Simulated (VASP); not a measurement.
# Ta2O5 (Cm) in VASP: notebook, part 2 of 2

VASP 6.6.1. The steps go on from the part before.

## Step 4: Relaxation of cell and atoms, r2SCAN

This run uses another cell than the first one, of 12.83 Å³/atom, 1.004 times its volume.

POSCAR

```
Ta2O5
1.0
    6.3302818026     -3.4993525039      0.0000000000
    6.3302818026      3.4993525039      0.0000000000
   -3.7831824217      0.0000000000      6.0809999688
Ta O
6 15
Direct
    0.7781389800      0.2503109100      0.9848191800
    0.7882036100      0.7882036100      0.0251664000
    0.2503109100      0.7781389800      0.9848191800
    0.7406203200      0.7406203200      0.4723440400
    0.3081603600      0.3081603600      0.5717782900
    0.2439788800      0.2439788800      0.9784945200
    0.9620235600      0.9620235600      0.0795664600
    0.8323946600      0.8323946600      0.3214548000
    0.6317232700      0.0935959600      0.6498608200
    0.8716974000      0.4551284300      0.9648105200
    0.5651272900      0.1637141600      0.0305415100
    0.7142703500      0.7142703500      0.7063162200
    0.8187258500      0.4284619600      0.2885298500
    0.4721731200      0.4721731200      0.8634151600
    0.2791504700      0.2791504700      0.2850848000
    0.4551284300      0.8716974000      0.9648105200
    0.1637141600      0.5651272900      0.0305415100
    0.4284619600      0.8187258500      0.2885298500
    0.0935959600      0.6317232700      0.6498608200
    0.1931341500      0.1931341500      0.6584376000
    0.0594129300      0.0594129300      0.8801535700
```

INCAR.step1

```
SYSTEM = Ta2O5
ALGO = Normal
EDIFF = 1E-4
ENCUT = 600
GGA = PE
ISMEAR = 0
LASPH = .TRUE.
LCHARG = .FALSE.
LREAL = Auto
LUSENCCL = .FALSE.
LWAVE = .TRUE.
NELM = 100
PREC = Accurate
SIGMA = 0.02
```

INCAR.step2

```
SYSTEM = Ta2O5
ALGO = Normal
EDIFF = 1E-7
EDIFFG = -0.005
ENCUT = 600
IBRION = 2
ISIF = 3
ISMEAR = 0
ISTART = 1
LASPH = .TRUE.
LCHARG = .FALSE.
LMIXTAU = .TRUE.
LREAL = Auto
LUSENCCL = .FALSE.
LWAVE = .FALSE.
METAGGA = R2SCAN
NELM = 100
NSW = 100
PREC = Accurate
SIGMA = 0.02
```

KPOINTS

```
k-points
0
G
  4 4 4
  0 0 0
```

Run with:

```console
> cat potpaw_PBE.64/Ta_pv/POTCAR potpaw_PBE.64/O/POTCAR > POTCAR
> cp INCAR.step1 INCAR
> mpirun -np 1 vasp_std > vasp.out
> cp INCAR.step2 INCAR
> mpirun -np 1 vasp_std > vasp.out
```

Run time: 31 min. Hardware: 1 × NVIDIA H100 80GB with 1 thread of AMD EPYC 7R13 (Zen 3), shared host; peak memory 1.8 GiB.

Results (log left out):

```
Free energy                            : -444.7504 eV
Relaxed volume                         : 12.83 Å³/atom
Relaxed cell                           : a = 7.234 Å, b = 7.234 Å, c = 7.163 Å, α = 117.55°, β = 117.55°, γ = 57.87°
Space group after relaxing (to 0.05 Å) : Cm (No. 8)
Energy gained by relaxing              : 0.0 meV/atom
Ionic steps                            : 8
Pressure after relaxing                : 0.0 GPa
Largest force after relaxing           : 0.005 eV/Å
Band gap on the k mesh                 : 3.60 eV, indirect (least direct gap 3.64 eV)
```

Forces in eV/Å, atoms in the order of the input:
```
Ta   0.001 -0.003  0.004
Ta  -0.001  0.000 -0.001
Ta   0.001  0.003  0.004
Ta   0.000  0.000 -0.003
Ta   0.001  0.000  0.001
Ta  -0.001  0.000  0.002
O   -0.003  0.000 -0.001
O    0.004  0.000  0.000
O    0.001 -0.004 -0.002
O    0.000 -0.001 -0.003
O   -0.002  0.001  0.000
O    0.002  0.000 -0.004
O    0.002  0.000  0.000
O   -0.001  0.000  0.001
O    0.001  0.000  0.004
O    0.000  0.001 -0.003
O   -0.002 -0.001  0.000
O    0.002  0.000  0.000
O    0.001  0.004 -0.002
O    0.001  0.000 -0.001
O   -0.003  0.000  0.004
```

Step by step:
```
step  energy change (eV)  largest force (eV/Å)  pressure (GPa)  volume (Å³)
   1              0.0000                0.0312            0.02       269.41
   2              0.0001                0.0561           -0.02       269.46
   3             -0.0001                0.0131            0.00       269.43
   4             -0.0001                0.0136            0.00       269.45
   5             -0.0001                0.0127            0.00       269.45
   6             -0.0001                0.0085            0.00       269.46
   7             -0.0001                0.0095            0.00       269.47
   8             -0.0001                0.0049            0.00       269.48
```

Final structure:
```yaml
crystal:
  lattice:
    - [6.33112, -3.49974, -0.00055]
    - [6.33112, 3.49974, -0.00055]
    - [-3.78421, 0.00000, 6.08131]
  atoms:
    - { symbol: Ta, position: [0.77809, 0.25029, 0.98494] }
    - { symbol: Ta, position: [0.78807, 0.78807, 0.02489] }
    - { symbol: Ta, position: [0.25029, 0.77809, 0.98494] }
    - { symbol: Ta, position: [0.74066, 0.74066, 0.47225] }
    - { symbol: Ta, position: [0.30817, 0.30817, 0.57179] }
    - { symbol: Ta, position: [0.24401, 0.24401, 0.97855] }
    - { symbol: O, position: [0.96204, 0.96204, 0.07965] }
    - { symbol: O, position: [0.83223, 0.83223, 0.32122] }
    - { symbol: O, position: [0.63165, 0.09372, 0.64992] }
    - { symbol: O, position: [0.87167, 0.45511, 0.96475] }
    - { symbol: O, position: [0.56511, 0.16374, 0.03052] }
    - { symbol: O, position: [0.71427, 0.71427, 0.70628] }
    - { symbol: O, position: [0.81866, 0.42867, 0.28853] }
    - { symbol: O, position: [0.47213, 0.47213, 0.86346] }
    - { symbol: O, position: [0.27923, 0.27923, 0.28510] }
    - { symbol: O, position: [0.45511, 0.87167, 0.96475] }
    - { symbol: O, position: [0.16374, 0.56511, 0.03052] }
    - { symbol: O, position: [0.42867, 0.81866, 0.28853] }
    - { symbol: O, position: [0.09372, 0.63165, 0.64992] }
    - { symbol: O, position: [0.19318, 0.19318, 0.65856] }
    - { symbol: O, position: [0.05945, 0.05945, 0.88026] }
```

Levels at points of the mesh, in eV from the valence-band top:
| k point | band 74 | band 75 | band 76 | band 77 | band 78 | band 79 | band 80 | band 81 | band 82 | band 83 |
| --- | --- | --- | --- | --- | --- | --- | --- | --- | --- | --- |
| (0.00, 0.00, 0.00) | -0.66 | -0.50 | -0.44 | -0.26 | -0.09 | 3.77 | 3.93 | 4.30 | 4.40 | 4.62 |
| (0.50, 0.00, 0.00) | -0.59 | -0.51 | -0.38 | -0.34 | -0.22 | 3.73 | 4.16 | 4.31 | 4.52 | 4.57 |
| (0.50, 0.50, 0.00) | -0.51 | -0.48 | -0.42 | -0.20 | -0.04 | 3.81 | 3.96 | 4.49 | 4.54 | 4.78 |
| (0.00, 0.00, 0.50) | -0.33 | -0.26 | -0.19 | -0.12 | -0.05 | 3.65 | 4.19 | 4.26 | 4.46 | 4.74 |
| (0.50, 0.00, 0.50) | -0.38 | -0.29 | -0.26 | -0.15 | -0.03 | 3.63 | 3.99 | 4.42 | 4.47 | 4.69 |
| (0.50, 0.50, 0.50) | -0.41 | -0.25 | -0.22 | -0.11 | -0.06 | 3.99 | 4.10 | 4.15 | 4.16 | 4.57 |

Caveat: the PAW data sets were made with another functional, which shifts forces and pressure a little; spin-orbit coupling is left out, which moves the levels of the heavy elements.
